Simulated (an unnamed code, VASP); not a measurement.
## NbC (Niobocarbide) in two plane-wave programs

One calculation is typed for both programs; each brings its own data sets. How far apart do they land? The cell is taken from a series of runs on this material, whose earlier steps may have relaxed, scaled, displaced or heated it; both programs get it as it stands.

Main program and level: unnamed code; plane waves, with VASP 6.6.1 beside it; LDA.

### Step 1. The starting structure

The structure is cubic, space group Fm-3m (No. 225). The conventional cell has a = 4.382 Å, b = 4.382 Å, c = 4.382 Å, α = 90.00°, β = 90.00°, γ = 90.00°. Nb has 6 C at 2.19 Å nearest. C has 6 Nb at 2.19 Å nearest. Farther neighbours are not listed.

As a file:

```xyz
2
Lattice="0.0000 2.1911 2.1911 2.1911 0.0000 2.1911 2.1911 2.1911 0.0000" Properties=species:S:1:pos:R:3 pbc="T T T"
Nb    0.0000    0.0000    0.0000
C     2.1911    2.1911    2.1911
```

### Step 2. VASP: zone-centre phonons, LDA

Second derivatives magnify differences that forces hide, and they need a tight electronic threshold.

Lines of VASP's logs that name or quote its potential files are left out.

File INCAR:

```
SYSTEM = NbC
PREC = Accurate
ENCUT = 600
EDIFF = 1E-08
NELM = 120
ISMEAR = 1
SIGMA = 0.2
LREAL = .FALSE.
ALGO = Normal
GGA = CA
NBANDS = 14
LASPH = .TRUE.
LORBIT = 11
LWAVE = .FALSE.
LCHARG = .FALSE.
ISIF = 2
IBRION = 8
GGA_COMPAT = .FALSE.
KPAR = 2
```

File POSCAR:

```
NbC
1.0
    0.0000000000      2.1910855847      2.1910855847
    2.1910855847      0.0000000000      2.1910855847
    2.1910855847      2.1910855847      0.0000000000
Nb C
1 1
Direct
    0.0000000000      0.0000000000      0.0000000000
    0.5000000000      0.5000000000      0.5000000000
```

File KPOINTS:

```
Automatic mesh
0
Gamma
16 16 16
0 0 0
```

Potentials, in the order of the species: Nb_sv and C (LDA family, release 64).

Launch:

```sh
mpirun -np 2 vasp_std
```

Numbers of over 12 decimals in the logs are rounded to 6 here.

What it wrote:

```text
[banner, memory and clock lines left out]
running    2 mpi-ranks, on    1 nodes
 distrk:  each k-point on    1 cores,    2 groups
 distr:  one band on    1 cores,    1 groups

 POSCAR found type information on POSCAR NbC
 POSCAR found :  2 types and       2 ions
 LDA part: xc-table for (Slater(with rela. corr.)+CA(PZ))
 , standard interpolation
 POSCAR, INCAR and KPOINTS ok, starting setup
 FFT: planning ... GRIDC
 FFT: planning ... GRID_SOFT
 FFT: planning ... GRID
 WAVECAR not read
 entering main loop
       N       E                     dE             d eps       ncg     rms          rms(c)
DAV:   1     0.168919440582E+03    0.16892E+03   -0.97635E+03  4060   0.138E+03
DAV:   2    -0.163155079425E+02   -0.18523E+03   -0.17482E+03  4732   0.480E+02
DAV:   3    -0.257230657539E+02   -0.94076E+01   -0.89730E+01  5848   0.946E+01
DAV:   4    -0.263577064652E+02   -0.63464E+00   -0.63334E+00  5886   0.230E+01
DAV:   5    -0.263782337201E+02   -0.20527E-01   -0.20517E-01  6144   0.344E+00    0.138E+01
DAV:   6    -0.227339693172E+02    0.36443E+01   -0.97143E+00  6498   0.348E+01    0.377E+00
DAV:   7    -0.226370636610E+02    0.96906E-01   -0.55041E-01  5810   0.868E+00    0.276E+00
DAV:   8    -0.226342319846E+02    0.28317E-02   -0.16876E-01  6480   0.385E+00    0.174E+00
DAV:   9    -0.226222005205E+02    0.12031E-01   -0.35686E-02  5386   0.165E+00    0.273E-01
DAV:  10    -0.226224615025E+02   -0.26098E-03   -0.14043E-03  5932   0.433E-01    0.562E-02
DAV:  11    -0.226224405022E+02    0.21000E-04   -0.89115E-05  5916   0.989E-02    0.910E-03
DAV:  12    -0.226224403070E+02    0.19520E-06   -0.26802E-06  6064   0.199E-02    0.391E-03
DAV:  13    -0.226224402552E+02    0.51776E-07   -0.16913E-07  6402   0.552E-03    0.176E-03
DAV:  14    -0.226224402335E+02    0.21766E-07   -0.88698E-08  6500   0.359E-03    0.172E-04
DAV:  15    -0.226224402323E+02    0.11978E-08   -0.13474E-09  3056   0.527E-04
   1 F= -.22622440E+02 E0= -.22622356E+02  d E =-.252773E-03
 Linear response reoptimize wavefunctions to high precision
DAV:   1    -0.226224402323E+02   -0.27740E-10   -0.32684E-10  3434   0.281E-04
 Linear response DOF=           2
 Linear response progress:
  Degree of freedom:   1/  2
       N       E                     dE             d eps       ncg     rms          rms(c)
RMM:   1    -0.537322134245E+00   -0.53732E+00    0.40372E+00 10972   0.424E+01
RMM:   2    -0.438710891669E+00    0.98611E-01   -0.53591E-01 14920   0.634E+00    0.193E-01
RMM:   3    -0.441091619791E+00   -0.23807E-02   -0.43537E-02 19224   0.171E+00    0.104E-01
RMM:   4    -0.441305281919E+00   -0.21366E-03   -0.97065E-03 23455   0.627E-01    0.308E-02
RMM:   5    -0.441644491722E+00   -0.33921E-03   -0.14437E-03 24271   0.246E-01    0.200E-02
RMM:   6    -0.441696446361E+00   -0.51955E-04   -0.38557E-04 23946   0.117E-01    0.544E-03
RMM:   7    -0.441583208826E+00    0.11324E-03   -0.16677E-04 25739   0.603E-02    0.454E-03
RMM:   8    -0.441566760295E+00    0.16449E-04   -0.94463E-05 25655   0.336E-02    0.183E-03
RMM:   9    -0.441579276585E+00   -0.12516E-04   -0.54267E-05 25481   0.205E-02    0.468E-04
RMM:  10    -0.441593074068E+00   -0.13797E-04   -0.34654E-05 24411   0.138E-02    0.549E-04
RMM:  11    -0.441592170089E+00    0.90398E-06   -0.22252E-05 25983   0.947E-03    0.218E-04
RMM:  12    -0.441591857640E+00    0.31245E-06   -0.15810E-05 24962   0.722E-03    0.299E-04
RMM:  13    -0.441596351236E+00   -0.44936E-05   -0.10546E-05 25033   0.554E-03    0.259E-04
RMM:  14    -0.441607390858E+00   -0.11040E-04   -0.75194E-06 21571   0.490E-03    0.150E-04
[...]
RMM:  18    -0.441603392235E+00    0.17459E-07   -0.21199E-06 25657   0.186E-03    0.209E-04
RMM:  19    -0.441604771949E+00   -0.13797E-05   -0.19851E-06 22705   0.162E-03    0.194E-04
RMM:  20    -0.441606894125E+00   -0.21222E-05   -0.13448E-06 23511   0.143E-03    0.124E-04
RMM:  21    -0.441607416897E+00   -0.52277E-06   -0.10381E-06 24236   0.114E-03    0.124E-04
RMM:  22    -0.441606669212E+00    0.74768E-06   -0.72579E-07 21577   0.977E-04    0.186E-04
RMM:  23    -0.441607013343E+00   -0.34413E-06   -0.65919E-07 21766   0.813E-04    0.189E-04
RMM:  24    -0.441607041216E+00   -0.27873E-07   -0.49898E-07 24889   0.688E-04    0.201E-04
RMM:  25    -0.441607301376E+00   -0.26016E-06   -0.41875E-07 23550   0.607E-04    0.204E-04
 first order change of Fermi-energy   0.16851E-03
 force on displaced ion       1 direction 1 : -13.571   0.000   0.000
 Linear response progress:
  Degree of freedom:   2/  2
       N       E                     dE             d eps       ncg     rms          rms(c)
RMM:   1    -0.125831179954E+00   -0.12583E+00   -0.22704E-02 23308   0.201E+00
RMM:   2    -0.118522452744E+00    0.73087E-02   -0.35864E-03 17008   0.625E-01    0.154E-01
RMM:   3    -0.119022502483E+00   -0.50005E-03   -0.21320E-03 19746   0.279E-01    0.718E-02
RMM:   4    -0.119984760130E+00   -0.96226E-03   -0.72048E-04 19568   0.161E-01    0.152E-02
RMM:   5    -0.120019974278E+00   -0.35214E-04   -0.17374E-04 22591   0.604E-02    0.642E-03
RMM:   6    -0.120048939451E+00   -0.28965E-04   -0.17999E-05 23523   0.203E-02    0.251E-03
RMM:   7    -0.120038874338E+00    0.10065E-04   -0.35316E-06 24054   0.827E-03    0.388E-04
RMM:   8    -0.120043276866E+00   -0.44025E-05   -0.71629E-07 24530   0.345E-03    0.200E-04
RMM:   9    -0.120042117737E+00    0.11591E-05   -0.16103E-07 24584   0.152E-03    0.797E-05
RMM:  10    -0.120042060752E+00    0.56985E-07   -0.55224E-08 23822   0.731E-04    0.379E-05
RMM:  11    -0.120042059330E+00    0.14216E-08   -0.36495E-08 25166   0.340E-04    0.202E-05
 first order change of Fermi-energy   0.14333E-03
 force on displaced ion       2 direction 1 : -13.526   0.000   0.000
 Linear response finished
```

From OUTCAR (step 2):

```text
ion  position               nearest neighbor table
   1  0.000  0.000  0.000-   2 2.19   2 2.19   2 2.19   2 2.19   2 2.19   2 2.19
   2  0.500  0.500  0.500-   1 2.19   1 2.19   1 2.19   1 2.19   1 2.19   1 2.19

  LATTYP: Found a face centered cubic cell.
 ALAT       =     4.3821711694

 Subroutine GETGRP returns: Found 48 space group operations
 (whereof 48 operations were pure point group operations)

The static configuration has the point symmetry O_h .

 Found    145 irreducible k-points:

   k-points           NKPTS =    145   k-points in BZ     NKDIM =    145   number of bands    NBANDS=     14

   dimension x,y,z NGX =    28 NGY =   28 NGZ =   28
   dimension x,y,z NGXF=    56 NGYF=   56 NGZF=   56

   ENCUT  =  600.0 eV  44.10 Ry    6.64 a.u.   6.19  6.19  6.19*2*pi/ulx,y,z

   NELECT =      17.0000    total number of electrons

 k-points in reciprocal lattice and weights: Automatic mesh
   0.00000000  0.00000000  0.00000000       0.000
   0.06250000  0.00000000  0.00000000       0.002
   0.12500000  0.00000000  0.00000000       0.002
   0.18750000  0.00000000  0.00000000       0.002
   0.25000000  0.00000000  0.00000000       0.002
   0.31250000  0.00000000  0.00000000       0.002
   0.37500000  0.00000000  0.00000000       0.002
   0.43750000  0.00000000  0.00000000       0.002
   0.50000000  0.00000000  0.00000000       0.001
[...]
-0.31250000  0.50000000  0.18750000       0.003
  -0.25000000  0.50000000  0.25000000       0.001

 average (electrostatic) potential at core
       1 -75.6555       2 -45.7297

  Total        1.4161451      1.4161451      1.4161451     -0.0000000      0.0000000      0.0000000
  in kB      107.8475602    107.8475602    107.8475602     -0.0000000      0.0000000      0.0000000
  external PRESSURE =     107.8475602 kB  Pullay stress =       0.0000000 kB

  energy-cutoff  :      600.00
  volume of cell :       21.04
      direct lattice vectors                 reciprocal lattice vectors
     0.000000000  2.191085585  2.191085585    -0.228197385  0.228197385  0.228197385
     2.191085585  0.000000000  2.191085585     0.228197385 -0.228197385  0.228197385
     2.191085585  2.191085585  0.000000000     0.228197385  0.228197385 -0.228197385

 POSITION                                       TOTAL-FORCE (eV/Angst)
 -----------------------------------------------------------------------------------
      0.00000      0.00000      0.00000         0.000000     -0.000000      0.000000
      2.19109      2.19109      2.19109        -0.000000      0.000000     -0.000000
 -----------------------------------------------------------------------------------
    total drift:                               -0.000000      0.000000      0.000000

 Eigenvectors and eigenvalues of the dynamical matrix
 ----------------------------------------------------

   1 f  =   17.633267 THz   110.793085 2PiTHz  588.182478 cm-1    72.925300 meV
             X         Y         Z           dx          dy          dz
      0.000000  0.000000  0.000000     0.082469    0.328649   -0.000000
      2.191086  2.191086  2.191086    -0.228992   -0.912552   -0.000000

   2 f  =   17.633267 THz   110.793085 2PiTHz  588.182478 cm-1    72.925300 meV
             X         Y         Z           dx          dy          dz
      0.000000  0.000000  0.000000     0.000000    0.000000   -0.338838
      2.191086  2.191086  2.191086     0.000000    0.000000    0.940845

   3 f  =   17.633267 THz   110.793085 2PiTHz  588.182478 cm-1    72.925300 meV
             X         Y         Z           dx          dy          dz
      0.000000  0.000000  0.000000     0.328649   -0.082469    0.000000
      2.191086  2.191086  2.191086    -0.912552    0.228992    0.000000

   4 f/i=    0.009255 THz     0.058154 2PiTHz    0.308730 cm-1     0.038278 meV
             X         Y         Z           dx          dy          dz
      0.000000  0.000000  0.000000     0.111925   -0.308336   -0.881811
      2.191086  2.191086  2.191086     0.040309   -0.111045   -0.317577

   5 f/i=    0.009255 THz     0.058154 2PiTHz    0.308730 cm-1     0.038278 meV
             X         Y         Z           dx          dy          dz
      0.000000  0.000000  0.000000     0.926844   -0.074311    0.143624
      2.191086  2.191086  2.191086     0.333795   -0.026762    0.051725

   6 f/i=    0.009255 THz     0.058154 2PiTHz    0.308730 cm-1     0.038278 meV
             X         Y         Z           dx          dy          dz
      0.000000  0.000000  0.000000     0.116717    0.885774   -0.294908
      2.191086  2.191086  2.191086     0.042035    0.319004   -0.106209

 ELASTIC MODULI CONTR FROM IONIC RELAXATION (kBar)
 Direction    XX          YY          ZZ          XY          YZ          ZX
 --------------------------------------------------------------------------------
 XX           0.0000      0.0000      0.0000      0.0000      0.0000      0.0000
 YY           0.0000      0.0000      0.0000      0.0000      0.0000      0.0000
 ZZ           0.0000      0.0000      0.0000      0.0000      0.0000      0.0000
 XY           0.0000      0.0000      0.0000      0.0000      0.0000      0.0000
 YZ           0.0000      0.0000      0.0000      0.0000      0.0000      0.0000
 ZX           0.0000      0.0000      0.0000      0.0000      0.0000      0.0000
 --------------------------------------------------------------------------------
```

(Part 1 of 2 ends here.)

[Lines on the potential files, build, host, timing and source positions are cut from VASP's logs without a mark.]

[Logs are printed without paths, hosts, clocks, repeated set-up lines and the standing remarks that a program may print on its own settings, such as how far it seeks lower states.]

[Hosts, paths, dates, database ids (printed as entryN), source tags and the programs' standing remarks are cut or masked in the printed files.]

[VASP runs that did not converge can be left out without a line of their own.]
